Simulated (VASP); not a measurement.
# RbBiO3 (Pm-3m) in VASP: settings compared

The runs below take RbBiO3 through single point, with LDA, PBEsol, BLYP.

Program: VASP 6.6.1. These are calculated values, not measurements. Logs are shortened: lines on timing, memory, paths and dates and some standing lists are left out, and cuts for length are marked.

### Step 1. The cell of the first run

The structure is cubic, space group Pm-3m (No. 221). Conventional cell: a = 4.260 Å, b = 4.260 Å, c = 4.260 Å, α = 90.00°, β = 90.00°, γ = 90.00°. Within 4.0 Å of Rb (site symmetry m-3m) lie 12 O at 3.01 Å and 8 Bi at 3.69 Å. Within 2.8 Å of Bi (site symmetry m-3m) lie 6 O at 2.13 Å. Within 2.8 Å of O (site symmetry 4/mmm) lie 2 Bi at 2.13 Å.

### Step 2. Single point, LDA

The input, INCAR:

```
SYSTEM = RbBiO3
PREC = Accurate
ENCUT = 600
EDIFF = 1E-6
ISMEAR = 1
SIGMA = 0.1
LREAL = .False.
LASPH = .True.
NELM = 120
ALGO = Normal
ISIF = 2
LWAVE = .False.
LCHARG = .False.
GGA = CA
NBANDS = 29
GGA_COMPAT = .False.
```

The input, KPOINTS:

```
Automatic mesh
0
Gamma
  3 3 3
  0 0 0
```

The input, POSCAR:

```
RbBiO3
1.0
    4.2598220000      0.0000000000      0.0000000000
    0.0000000000      4.2598220000      0.0000000000
    0.0000000000      0.0000000000      4.2598220000
Rb Bi O
1 1 3
Direct
    0.0000000000      0.0000000000      0.0000000000
    0.5000000000      0.5000000000      0.5000000000
    0.5000000000      0.5000000000      0.0000000000
    0.5000000000      0.0000000000      0.5000000000
    0.0000000000      0.5000000000      0.5000000000
```

Potentials or basis: VASP PAW LDA potentials, release 64 (Rb_sv, Bi_d, O).

Command:

```
> cat potpaw_LDA.64/Rb_sv/POTCAR potpaw_LDA.64/Bi_d/POTCAR potpaw_LDA.64/O/POTCAR > POTCAR
> mpirun -np 1 vasp_std > vasp.out
```

OUTCAR:

```text
SYSTEM = RbBiO3
   PREC = Accurate
   ENCUT = 600
   EDIFF = 1E-6
   ISMEAR = 1
   LREAL = .False.
   LASPH = .True.
   NELM = 120
   ISIF = 2
   GGA = CA

 ion  position               nearest neighbor table
   1  0.000  0.000  0.000-   3 3.01   4 3.01   5 3.01   4 3.01   5 3.01   3 3.01   5 3.01   5 3.01
                             3 3.01   4 3.01   4 3.01   3 3.01   2 3.69   2 3.69   2 3.69   2 3.69
   2  0.500  0.500  0.500-   3 2.13   4 2.13   5 2.13   3 2.13   4 2.13   5 2.13   1 3.69   1 3.69
                             1 3.69   1 3.69   1 3.69   1 3.69   1 3.69   1 3.69
   3  0.500  0.500  0.000-   2 2.13   2 2.13   1 3.01   1 3.01   1 3.01   1 3.01
   4  0.500  0.000  0.500-   2 2.13   2 2.13   1 3.01   1 3.01   1 3.01   1 3.01
   5  0.000  0.500  0.500-   2 2.13   2 2.13   1 3.01   1 3.01   1 3.01   1 3.01

  LATTYP: Found a simple cubic cell.
 ALAT       =     4.2598220000

  Lattice vectors:

 A1 = (   4.2598220000,   0.0000000000,   0.0000000000)
 A2 = (   0.0000000000,   4.2598220000,   0.0000000000)
 A3 = (   0.0000000000,   0.0000000000,   4.2598220000)

Analysis of symmetry for initial positions (statically):
=====================================================================
 Subroutine PRICEL returns:
 Original cell was already a primitive cell.

 Routine SETGRP: Setting up the symmetry group for a
 simple cubic supercell.

 Subroutine GETGRP returns: Found 48 space group operations
 (whereof 48 operations were pure point group operations)
 out of a pool of 48 trial point group operations.

The static configuration has the point symmetry O_h .

Analysis of symmetry for dynamics (positions and initial velocities):
=====================================================================
 Subroutine PRICEL returns:
 Original cell was already a primitive cell.

 Routine SETGRP: Setting up the symmetry group for a
 simple cubic supercell.

 Subroutine GETGRP returns: Found 48 space group operations
 (whereof 48 operations were pure point group operations)
 out of a pool of 48 trial point group operations.

The dynamic configuration has the point symmetry O_h .

 Subroutine INISYM returns: Found 48 space group operations
 (whereof 48 operations are pure point group operations),
 and found     1 'primitive' translations

----------------------------------------------------------------------------------------

                                     Primitive cell

  volume of cell :      77.2991

  direct lattice vectors                    reciprocal lattice vectors
     4.259822000  0.000000000  0.000000000     0.234751593  0.000000000  0.000000000
     0.000000000  4.259822000  0.000000000     0.000000000  0.234751593  0.000000000
     0.000000000  0.000000000  4.259822000     0.000000000  0.000000000  0.234751593

  length of vectors
     4.259822000  4.259822000  4.259822000     0.234751593  0.234751593  0.234751593

  position of ions in fractional coordinates (direct lattice)
     0.000000000  0.000000000  0.000000000
     0.500000000  0.500000000  0.500000000
     0.500000000  0.500000000  0.000000000
     0.500000000  0.000000000  0.500000000
     0.000000000  0.500000000  0.500000000

  ion indices of the primitive-cell ions
   primitive index   ion index
                 1           1
                 2           2
                 3           3
                 4           4
                 5           5

----------------------------------------------------------------------------------------

 KPOINTS: Automatic mesh

Automatic generation of k-mesh.
 Grid dimensions read from file:
 generate k-points for:    3    3    3

 Generating k-lattice:

  Cartesian coordinates                     Fractional coordinates (reciprocal lattice)
     0.078250531  0.000000000  0.000000000     0.333333333  0.000000000  0.000000000
     0.000000000  0.078250531  0.000000000     0.000000000  0.333333333  0.000000000
     0.000000000  0.000000000  0.078250531     0.000000000  0.000000000  0.333333333

  Length of vectors
     0.078250531  0.078250531  0.078250531

  Shift w.r.t. Gamma in fractional coordinates (k-lattice)
     0.000000000  0.000000000  0.000000000

 Subroutine IBZKPT returns following result:
 ===========================================

 Found      4 irreducible k-points:

 Following reciprocal coordinates:
            Coordinates               Weight
  0.000000  0.000000  0.000000      1.000000
  0.333333  0.000000  0.000000      6.000000
  0.333333  0.333333  0.000000     12.000000
  0.333333  0.333333  0.333333      8.000000
   k-points           NKPTS =      4   k-points in BZ     NKDIM =      4   number of bands    NBANDS=     29
   number of dos      NEDOS =    301   number of ions     NIONS =      5
   total plane-waves  NPLWV =  46656
   dimension x,y,z NGX =    36 NGY =   36 NGZ =   36
   dimension x,y,z NGXF=    72 NGYF=   72 NGZF=   72
   ions per type =               1   1   3
   NGX,Y,Z   is equivalent  to a cutoff of  14.05, 14.05, 14.05 a.u.
   NGXF,Y,Z  is equivalent  to a cutoff of  28.10, 28.10, 28.10 a.u.
 SYSTEM =  RbBiO3
   PREC   = accura    normal or accurate (medium, high low for compatibility)
   ISTART =      0    job   : 0-new  1-cont  2-samecut
   ICHARG =      2    charge: 1-file 2-atom 10-const
   ISPIN  =      1    spin polarized calculation?
   LNONCOLLINEAR =      F non collinear calculations
   LSORBIT =      F    spin-orbit coupling
   LASPH  =      T    aspherical Exc in radial PAW
   ENCUT  =  600.0 eV  44.10 Ry    6.64 a.u.   8.51  8.51  8.51*2*pi/ulx,y,z
   NELM   =    120;   NELMIN=  2; NELMDL= -5     # of ELM steps
   EDIFF  = 0.1E-05   stopping-criterion for ELM
   LREAL  =      F    real-space projection
   EDIFFG = 0.1E-04   stopping-criterion for IOM
   NSW    =      0    number of steps for IOM
   IBRION =     -1    ionic relax: 0-MD 1-quasi-New 2-CG
   NFREE  =      0    steps in history (QN), initial steepest desc. (CG)
   ISIF   =      2    stress and relaxation
   ISYM   =      2    0-nonsym 1-usesym 2-fastsym
   POTIM  = 0.5000    time-step for ionic-motion
   TEBEG  =    0.0;   TEEND  =   0.0 temperature during run
   PSTRESS=    0.0 pullay stress
   NELECT =      42.0000    total number of electrons
   NUPDOWN=      -1.0000    fix difference up-down
   EMIN   =  10.00;   EMAX   =-10.00  energy-range for DOS
   EFERMI =   0.00;   METHOD = LEGACY
   ISMEAR =     1;   SIGMA  =   0.10  broadening in eV -4-tet -1-fermi 0-gaus
   EFERMI_NEDOS =   21; number of points for ismear=-14 and -15
   IALGO  =     38    algorithm
   IMIX   =      4    mixing-type and parameters
     AMIX     =   0.40;   BMIX     =  1.00
     AMIX_MAG =   1.60;   BMIX_MAG =  1.00
  volume/ion in A,a.u.               =      15.46       104.33
  Fermi-wavevector in a.u.,A,eV,Ry     =   1.335877  2.524442 24.280513  1.784567
  Thomas-Fermi vector in A             =   2.464547
   LORBIT       =      0    0 simple, 1 ext, 2 COOP (PROOUT), +10 PAW based schemes
   GGA     = CA    functional components
   LHFCALC =     F    Hartree Fock is set to
   AEXX    =    0.0000 exact exchange contribution
   IVDW    =     0    specifies the selected vdW correction
   LEPSILON=     F    determine dielectric tensor
   LRPA    =     F    only Hartree local field effects (RPA)
 non-spin polarized calculation
 Methfessel and Paxton  Order N= 1 SIGMA  =   0.10
  energy-cutoff  :      600.00
  volume of cell :       77.30
 maximum number of plane-waves:      2601
 NGX is ok and might be reduce to    36
   NGX = 17   NGY = 17   NGZ = 17

 number of electron      42.0000028 magnetization

 Free energy of the ion-electron system (eV)
  ---------------------------------------------------
  ext. energy  EPLUGINS =         0.00000000
  ---------------------------------------------------
  free energy    TOTEN  =       -28.36639013 eV

  energy without entropy =      -28.36895998  energy(sigma->0) =      -28.36724675

 E-fermi :   2.3200     XC(G=0): -10.8441

 val. band max:        2.2792041184   @ k =   0.3333   0.3333   0.3333
 cond. band min:       2.9710538881   @ k =   0.3333   0.0000   0.0000
 fundamental gap:      0.6918497697
 Fermi energy:         2.3200329148

 k-point     1 :       0.0000    0.0000    0.0000
  band No.  band energies     occupation
      1     -21.0227      2.00000
      2     -20.0536      2.00000
      3     -20.0536      2.00000
      4     -19.4756      2.00000
      5     -19.4756      2.00000
      6     -19.4756      2.00000
[... 21 lines left out ...]
     28      12.1359      0.00000
     29      13.2484      0.00000

 k-point     2 :       0.3333    0.0000    0.0000
  band No.  band energies     occupation
      1     -20.9944      2.00000
      2     -20.0527      2.00000
      3     -19.9048      2.00000
      4     -19.4850      2.00000
      5     -19.4850      2.00000
      6     -19.4753      2.00000
[... 21 lines left out ...]
     28      12.0898      0.00000
     29      12.5720      0.00000

 k-point     3 :       0.3333    0.3333    0.0000
  band No.  band energies     occupation
      1     -20.9764      2.00000
      2     -19.9821      2.00000
      3     -19.8149      2.00000
      4     -19.4905      2.00000
      5     -19.4846      2.00000
      6     -19.4844      2.00000
[... 21 lines left out ...]
     28      12.8705      0.00000
     29      13.0335      0.00000

 k-point     4 :       0.3333    0.3333    0.3333
  band No.  band energies     occupation
      1     -20.9596      2.00000
      2     -19.8143      2.00000
      3     -19.8143      2.00000
      4     -19.4944      2.00000
      5     -19.4944      2.00000
      6     -19.4911      2.00000
[... 21 lines left out ...]
     28      13.2780      0.00000
     29      13.4395      0.00000

------------------------ aborting loop because EDIFF is reached ----------------------------------------

  FORCE on cell =-STRESS in cart. coord.  units (eV):
  Direction    XX          YY          ZZ          XY          YZ          ZX
  --------------------------------------------------------------------------------------
  -------------------------------------------------------------------------------------
  Total       -2.7862422     -2.7862422     -2.7862422      0.0000000     -0.0000000      0.0000000
  in kB      -57.7504121    -57.7504121    -57.7504121      0.0000000     -0.0000000      0.0000000
  external PRESSURE =     -57.7504121 kB  Pullay stress =       0.0000000 kB

 VOLUME and BASIS-vectors are now :
 -----------------------------------------------------------------------------
  energy-cutoff  :      600.00
  volume of cell :       77.30
      direct lattice vectors                 reciprocal lattice vectors
     4.259822000  0.000000000  0.000000000     0.234751593  0.000000000  0.000000000
     0.000000000  4.259822000  0.000000000     0.000000000  0.234751593  0.000000000
     0.000000000  0.000000000  4.259822000     0.000000000  0.000000000  0.234751593

 POSITION                                       TOTAL-FORCE (eV/Angst)
 -----------------------------------------------------------------------------------
      0.00000      0.00000      0.00000         0.000000      0.000000      0.000000
      2.12991      2.12991      2.12991         0.000000      0.000000      0.000000
      2.12991      2.12991      0.00000         0.000000      0.000000      0.000000
      2.12991      0.00000      2.12991         0.000000      0.000000      0.000000
      0.00000      2.12991      2.12991         0.000000      0.000000      0.000000
 -----------------------------------------------------------------------------------
    total drift:                                0.000000      0.000000      0.000000

  FREE ENERGIE OF THE ION-ELECTRON SYSTEM (eV)
  ---------------------------------------------------
  free  energy   TOTEN  =       -28.3663901306 eV

  energy  without entropy=      -28.3689599771  energy(sigma->0) =      -28.36724675
```

Run time: 12 s. Hardware: 1 thread of Intel Xeon Platinum 8259CL at 2.50GHz (Skylake/Cascade Lake), shared host; peak memory 0.17 GiB.

What came out:

```yaml
Free_energy: -28.3664 eV
Pressure: -5.8 GPa
Band_gap_on_the_k_mesh: zero (bands 21 and 22 overlap by 0.50 eV)
```

Levels at points of the mesh, in eV from the Fermi level:
| k point | band 18 | band 19 | band 20 | band 21 | band 22 | band 23 | band 24 | band 25 |
| --- | --- | --- | --- | --- | --- | --- | --- | --- |
| (0.00, 0.00, 0.00) | -0.68 | -0.68 | -0.54 | -0.54 | -0.54 | 7.03 | 7.70 | 7.70 |

Caveat: the k points lie up to 0.49 Å⁻¹ apart, too coarse for converged energies and pressures of a metal; spin-orbit coupling is left out, which moves the levels of the heavy elements.

[end of part 1 of 2]

The gap in the log of VASP goes by the Fermi energy; the results here count the filled bands.